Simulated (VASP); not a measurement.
A run of VASP 6.6.1 is set up as follows.

INCAR

```
ALGO     = Fast           # electronic algorithm
EDIFF    = 1E-8           # SCF threshold, eV
ENCUT    = 520            # plane-wave cutoff, eV
GGA      = PE             # functional
ISIF     = 2              # what is computed and relaxed
ISMEAR   = -1             # smearing method
LASPH    = T              # aspherical terms in the spheres
LCHARG   = F              # write CHGCAR
LEFG     = T            
LREAL    = Auto         
LWAVE    = F              # write WAVECAR
NBANDS   = 114            # bands
NELECT   = 192.0        
NELM     = 60             # most SCF steps
PREC     = Accurate       # precision mode
SIGMA    = 0.01           # smearing width, eV
```

File KPOINTS:

```
k-points
0
Gamma
  3 3 3
```

Contents of POSCAR:

```
CsCa7F16
1.0
    0.0000000000      5.4620000000      5.4620000000
    5.4620000000      0.0000000000      5.4620000000
    5.4620000000      5.4620000000      0.0000000000
Cs Ca F
1 7 16
Direct
    0.0000000000      0.0000000000      0.0000000000
    0.0000000000      0.0000000000      0.5000000000
    0.0000000000      0.5000000000      0.0000000000
    0.0000000000      0.5000000000      0.5000000000
    0.5000000000      0.0000000000      0.0000000000
    0.5000000000      0.0000000000      0.5000000000
    0.5000000000      0.5000000000      0.0000000000
    0.5000000000      0.5000000000      0.5000000000
    0.1250000000      0.1250000000      0.1250000000
    0.1250000000      0.1250000000      0.6250000000
    0.1250000000      0.6250000000      0.1250000000
    0.1250000000      0.6250000000      0.6250000000
    0.6250000000      0.1250000000      0.1250000000
    0.6250000000      0.1250000000      0.6250000000
    0.6250000000      0.6250000000      0.1250000000
    0.6250000000      0.6250000000      0.6250000000
    0.3750000000      0.3750000000      0.3750000000
    0.3750000000      0.3750000000      0.8750000000
    0.3750000000      0.8750000000      0.3750000000
    0.3750000000      0.8750000000      0.8750000000
    0.8750000000      0.3750000000      0.3750000000
    0.8750000000      0.3750000000      0.8750000000
    0.8750000000      0.8750000000      0.3750000000
    0.8750000000      0.8750000000      0.8750000000
```

Potentials or basis: VASP PAW PBE potentials, release 64 (Cs_sv, Ca_sv, F).

Command:

```bash
$ cat potpaw_PBE.64/Cs_sv/POTCAR potpaw_PBE.64/Ca_sv/POTCAR potpaw_PBE.64/F/POTCAR > POTCAR
$ mpirun -np 1 vasp_std > vasp.out
```

(1) Estimate the band gap on the k mesh.

(2) What does it give for the largest force?

Results:

(1) 4.61 eV, direct.

(2) 3.626 eV/Å.

Caveat: the cell carries a net charge on a neutralising background, which shifts energy and pressure; the cell is charged against a uniform background, so pressure and absolute levels hang on convention; spin-orbit coupling is left out, which moves the levels of the heavy elements.

Cost: the VASP run behind this (24 atoms in its input) took 14 min on one MPI rank of AMD EPYC 9R45 (Zen 5). The host was shared, so the time is rough.
